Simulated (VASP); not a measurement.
# ScZn (Pm-3m) in VASP: a series of runs, part 2 of 2

VASP 6.6.1. The steps go on from the part before.

### Step 4. Relaxation of the atoms, PBEsol

This run uses another cell than the first one, of 15.98 Å³/atom.

File INCAR:

```
PREC = Accurate
ENCUT = 520
EDIFF = 1E-6
ISMEAR = -1
SIGMA = 0.05
LREAL = False
LASPH = True
NELM = 60
ALGO = Normal
ISIF = 2
LWAVE = False
LCHARG = False
GGA = PS
IBRION = 2
NSW = 50
EDIFFG = -0.01
```

File KPOINTS:

```
regular mesh
0
Gamma
  11 11 11
```

File POSCAR:

```
ScZn
1.0
    3.1733485946      0.0000000000      0.0000000000
    0.0000000000      3.1733485946      0.0000000000
    0.0000000000      0.0000000000      3.1733485946
Sc Zn
1 1
Direct
    0.0000000000      0.0000000000      0.0000000000
    0.5000000000      0.5000000000      0.5000000000
```

Potentials or basis: VASP PAW PBE potentials, release 64 (Sc_sv, Zn).

Launch:

```console
cat potpaw_PBE.64/Sc_sv/POTCAR potpaw_PBE.64/Zn/POTCAR > POTCAR
mpirun -np 1 vasp_std > vasp.out
```

OUTCAR:

```text
PREC = Accurate
   ENCUT = 520
   EDIFF = 1E-6
   ISMEAR = -1
   LREAL = False
   LASPH = True
   NELM = 60
   ISIF = 2
   GGA = PS
   IBRION = 2
   NSW = 50
   EDIFFG = -0.01

 ion  position               nearest neighbor table
   1  0.000  0.000  0.000-   2 2.75   2 2.75   2 2.75   2 2.75   2 2.75   2 2.75   2 2.75   2 2.75

   2  0.500  0.500  0.500-   1 2.75   1 2.75   1 2.75   1 2.75   1 2.75   1 2.75   1 2.75   1 2.75

  LATTYP: Found a simple cubic cell.
 ALAT       =     3.1733485946

  Lattice vectors:

 A1 = (   3.1733485946,   0.0000000000,   0.0000000000)
 A2 = (   0.0000000000,   3.1733485946,   0.0000000000)
 A3 = (   0.0000000000,   0.0000000000,   3.1733485946)

Analysis of symmetry for initial positions (statically):
=====================================================================
 Subroutine PRICEL returns:
 Original cell was already a primitive cell.

 Routine SETGRP: Setting up the symmetry group for a
 simple cubic supercell.

 Subroutine GETGRP returns: Found 48 space group operations
 (whereof 48 operations were pure point group operations)
 out of a pool of 48 trial point group operations.
[... 179 lines left out ...]
      7      -2.9535      2.00000
      8      -2.5150      2.00000
      9      -2.5150      2.00000
     10      -2.5150      2.00000
     11       4.6222      0.49091
     12       4.6222      0.49091
     13       8.0901      0.00000
     14       8.0901      0.00000
[... 401 lines left out ...]
      2     -23.2233      2.00000
      3     -23.0496      2.00000
      4     -23.0468      2.00000
      5      -2.8364      2.00000
      6      -2.7977      2.00000
      7      -2.6321      2.00000
      8      -2.5775      2.00000
      9      -2.5169      2.00000
     10      -2.0901      2.00000
     11       3.7013      2.00000
     12       4.8022      0.01764
     13       6.4118      0.00000
     14       6.4258      0.00000
     15       7.7990      0.00000

 [... further k-points ...]

------------------------ aborting loop because EDIFF is reached ----------------------------------------

  FORCE on cell =-STRESS in cart. coord.  units (eV):
  Direction    XX          YY          ZZ          XY          YZ          ZX
  --------------------------------------------------------------------------------------
  -------------------------------------------------------------------------------------
  Total        2.5967752      2.5967752      2.5967752      0.0000000      0.0000000      0.0000000
  in kB      130.1941856    130.1941856    130.1941856      0.0000000      0.0000000      0.0000000
  external PRESSURE =     130.1941856 kB  Pullay stress =       0.0000000 kB

 VOLUME and BASIS-vectors are now :
 -----------------------------------------------------------------------------
  energy-cutoff  :      520.00
  volume of cell :       31.96
      direct lattice vectors                 reciprocal lattice vectors
     3.173348595  0.000000000  0.000000000     0.315124535  0.000000000  0.000000000
     0.000000000  3.173348595  0.000000000     0.000000000  0.315124535  0.000000000
     0.000000000  0.000000000  3.173348595     0.000000000  0.000000000  0.315124535

 POSITION                                       TOTAL-FORCE (eV/Angst)
 -----------------------------------------------------------------------------------
      0.00000      0.00000      0.00000         0.000000      0.000000      0.000000
      1.58667      1.58667      1.58667         0.000000      0.000000      0.000000
 -----------------------------------------------------------------------------------
    total drift:                                0.000000      0.000000     -0.000000

  FREE ENERGIE OF THE ION-ELECTRON SYSTEM (eV)
  ---------------------------------------------------
  free  energy   TOTEN  =        -8.8196201584 eV

  energy  without entropy=       -8.8044698111  energy(sigma->0) =       -8.81204498

 reached required accuracy - stopping structural energy minimisation
```

CONTCAR:

```text
ScZn
   1.00000000000000
     3.1733485946000002    0.0000000000000000    0.0000000000000000
     0.0000000000000000    3.1733485946000002    0.0000000000000000
     0.0000000000000000    0.0000000000000000    3.1733485946000002
  Sc              Zn
     1     1
Direct
     0.0000000000000000    0.0000000000000000    0.0000000000000000
     0.5000000000000000    0.5000000000000000    0.5000000000000000

  0.00000000E+00  0.00000000E+00  0.00000000E+00
  0.00000000E+00  0.00000000E+00  0.00000000E+00
```

It took 13 s on 1 thread of Intel Xeon Platinum 8259CL at 2.50GHz (Skylake/Cascade Lake), shared host; peak memory 0.16 GiB.

Results:

| Property | Result |
| --- | --- |
| Free energy | -8.8196 eV |
| Pressure after relaxing | 13.0 GPa |
| Band gap on the k mesh | zero (an odd number of electrons rules out a gap without spin polarisation) |

Final structure:
```
Sc Zn
1.0
     3.17335    0.00000    0.00000
     0.00000    3.17335    0.00000
     0.00000    0.00000    3.17335
Sc Zn
1 1
Direct
  0.00000 0.00000 0.00000
  0.50000 0.50000 0.50000
```

Caveat: the relaxation stopped at its first step, so nothing moved; the PAW data sets were made with another functional, which shifts forces and pressure a little.

### Step 5. Relaxation of the atoms, PBEsol

This run uses another cell than the first one, of 18.80 Å³/atom.

File INCAR:

```
ALGO = Normal ; EDIFF = 1E-6
EDIFFG = -0.01 ; ENCUT = 520
GGA = PS ; IBRION = 2
ISIF = 2 ; ISMEAR = -1
LASPH = True ; LCHARG = False
LREAL = False ; LWAVE = False
NELM = 60 ; NSW = 50
PREC = Accurate ; SIGMA = 0.05
```

File KPOINTS:

```
k-points
0
Gamma
  11 11 11
```

File POSCAR:

```
ScZn
1.0
    3.3500000000      0.0000000000      0.0000000000
    0.0000000000      3.3500000000      0.0000000000
    0.0000000000      0.0000000000      3.3500000000
Sc Zn
1 1
Direct
    0.0000000000      0.0000000000      0.0000000000
    0.5000000000      0.5000000000      0.5000000000
```

Potentials or basis: VASP PAW PBE potentials, release 64 (Sc_sv, Zn).

Launch:

```console
cat potpaw_PBE.64/Sc_sv/POTCAR potpaw_PBE.64/Zn/POTCAR > POTCAR
mpirun -np 1 vasp_std > vasp.out
```

OUTCAR:

```text
EDIFF = 1E-6
   EDIFFG = -0.01
   ENCUT = 520
   GGA = PS
   IBRION = 2
   ISIF = 2
   ISMEAR = -1
   LASPH = True
   LREAL = False
   NELM = 60
   NSW = 50
   PREC = Accurate

 ion  position               nearest neighbor table
   1  0.000  0.000  0.000-   2 2.90   2 2.90   2 2.90   2 2.90   2 2.90   2 2.90   2 2.90   2 2.90

   2  0.500  0.500  0.500-   1 2.90   1 2.90   1 2.90   1 2.90   1 2.90   1 2.90   1 2.90   1 2.90

  LATTYP: Found a simple cubic cell.
 ALAT       =     3.3500000000

  Lattice vectors:

[... 621 lines left out ...]

  FORCE on cell =-STRESS in cart. coord.  units (eV):
  Direction    XX          YY          ZZ          XY          YZ          ZX
  --------------------------------------------------------------------------------------
  -------------------------------------------------------------------------------------
  Total       -0.7592564     -0.7592564     -0.7592564      0.0000000      0.0000000     -0.0000000
  in kB      -32.3567308    -32.3567308    -32.3567308      0.0000000      0.0000000     -0.0000000
  external PRESSURE =     -32.3567308 kB  Pullay stress =       0.0000000 kB

 VOLUME and BASIS-vectors are now :
 -----------------------------------------------------------------------------
  energy-cutoff  :      520.00
  volume of cell :       37.60
      direct lattice vectors                 reciprocal lattice vectors
     3.350000000  0.000000000  0.000000000     0.298507463  0.000000000  0.000000000
     0.000000000  3.350000000  0.000000000     0.000000000  0.298507463  0.000000000
     0.000000000  0.000000000  3.350000000     0.000000000  0.000000000  0.298507463

 POSITION                                       TOTAL-FORCE (eV/Angst)
 -----------------------------------------------------------------------------------
      0.00000      0.00000      0.00000         0.000000      0.000000      0.000000
      1.67500      1.67500      1.67500         0.000000      0.000000      0.000000
 -----------------------------------------------------------------------------------
    total drift:                                0.000000      0.000000      0.000000

  FREE ENERGIE OF THE ION-ELECTRON SYSTEM (eV)
  ---------------------------------------------------
  free  energy   TOTEN  =        -8.9556988087 eV

  energy  without entropy=       -8.9410823208  energy(sigma->0) =       -8.94839056

 reached required accuracy - stopping structural energy minimisation
```

OSZICAR:

```text
N       E                     dE             d eps       ncg     rms          rms(c)
DAV:   1     0.156107829312E+03    0.15611E+03   -0.10936E+04  1680   0.185E+03
DAV:   2    -0.402047505799E+01   -0.16013E+03   -0.15888E+03  1723   0.468E+02
DAV:   3    -0.101177099569E+02   -0.60972E+01   -0.60460E+01  2622   0.103E+02
DAV:   4    -0.101901387343E+02   -0.72429E-01   -0.72422E-01  1863   0.100E+01
DAV:   5    -0.101920816167E+02   -0.19429E-02   -0.19429E-02  2697   0.158E+00    0.704E+00
DAV:   6    -0.904078471680E+01    0.11513E+01   -0.36630E+00  2268   0.271E+01    0.221E+00
DAV:   7    -0.896895406132E+01    0.71831E-01   -0.54818E-01  2394   0.705E+00    0.870E-01
DAV:   8    -0.895957511444E+01    0.93789E-02   -0.39450E-02  2360   0.292E+00    0.575E-01
DAV:   9    -0.895586199155E+01    0.37131E-02   -0.41999E-03  1866   0.982E-01    0.910E-02
DAV:  10    -0.895572866643E+01    0.13333E-03   -0.26920E-03  2233   0.527E-01    0.388E-02
DAV:  11    -0.895569888615E+01    0.29780E-04   -0.22454E-04  2289   0.150E-01    0.653E-03
DAV:  12    -0.895569880871E+01    0.77438E-07   -0.45521E-06  1655   0.262E-02
   1 F= -.89556988E+01 E0= -.89483906E+01  d E =-.895570E+01
```

It took 23 s on 1 thread of Intel Xeon Platinum 8259CL at 2.50GHz (Skylake/Cascade Lake), shared host; peak memory 0.18 GiB.

Results:

| Quantity | Value |
| --- | --- |
| Free energy | -8.9557 eV |
| Pressure after relaxing | -3.2 GPa |
| Band gap on the k mesh | zero (an odd number of electrons rules out a gap without spin polarisation) |

Final structure:
```
Sc Zn
1.0
     3.35000    0.00000    0.00000
     0.00000    3.35000    0.00000
     0.00000    0.00000    3.35000
Sc Zn
1 1
Direct
  0.00000 0.00000 0.00000
  0.50000 0.50000 0.50000
```

Caveat: the relaxation stopped at its first step, so nothing moved; the PAW data sets were made with another functional, which shifts forces and pressure a little.

### Step 6. The runs side by side

```csv
cell,gap on the mesh (eV),pressure (GPa)
"atoms relaxed from a = 2.567 Å, 2 atoms",none,277.6
"atoms relaxed from a = 3.044 Å, 2 atoms",none,34.2
"atoms relaxed from a = 3.173 Å, 2 atoms",none,13.0
"atoms relaxed from a = 3.350 Å, 2 atoms",none,-3.2
```

Alike in all rows: task relaxation of the atoms; level PBEsol; potentials or basis VASP PAW PBE potentials, release 64 (Sc_sv, Zn); no spin polarisation; k mesh 11 × 11 × 11; cutoff (eV) 520; smearing fermi-dirac 0.05 eV.

Caveats: the relaxation stopped at its first step, so nothing moved; the PAW data sets were made with another functional, which shifts forces and pressure a little.

Absolute energies hang on the potentials; compare differences alone.
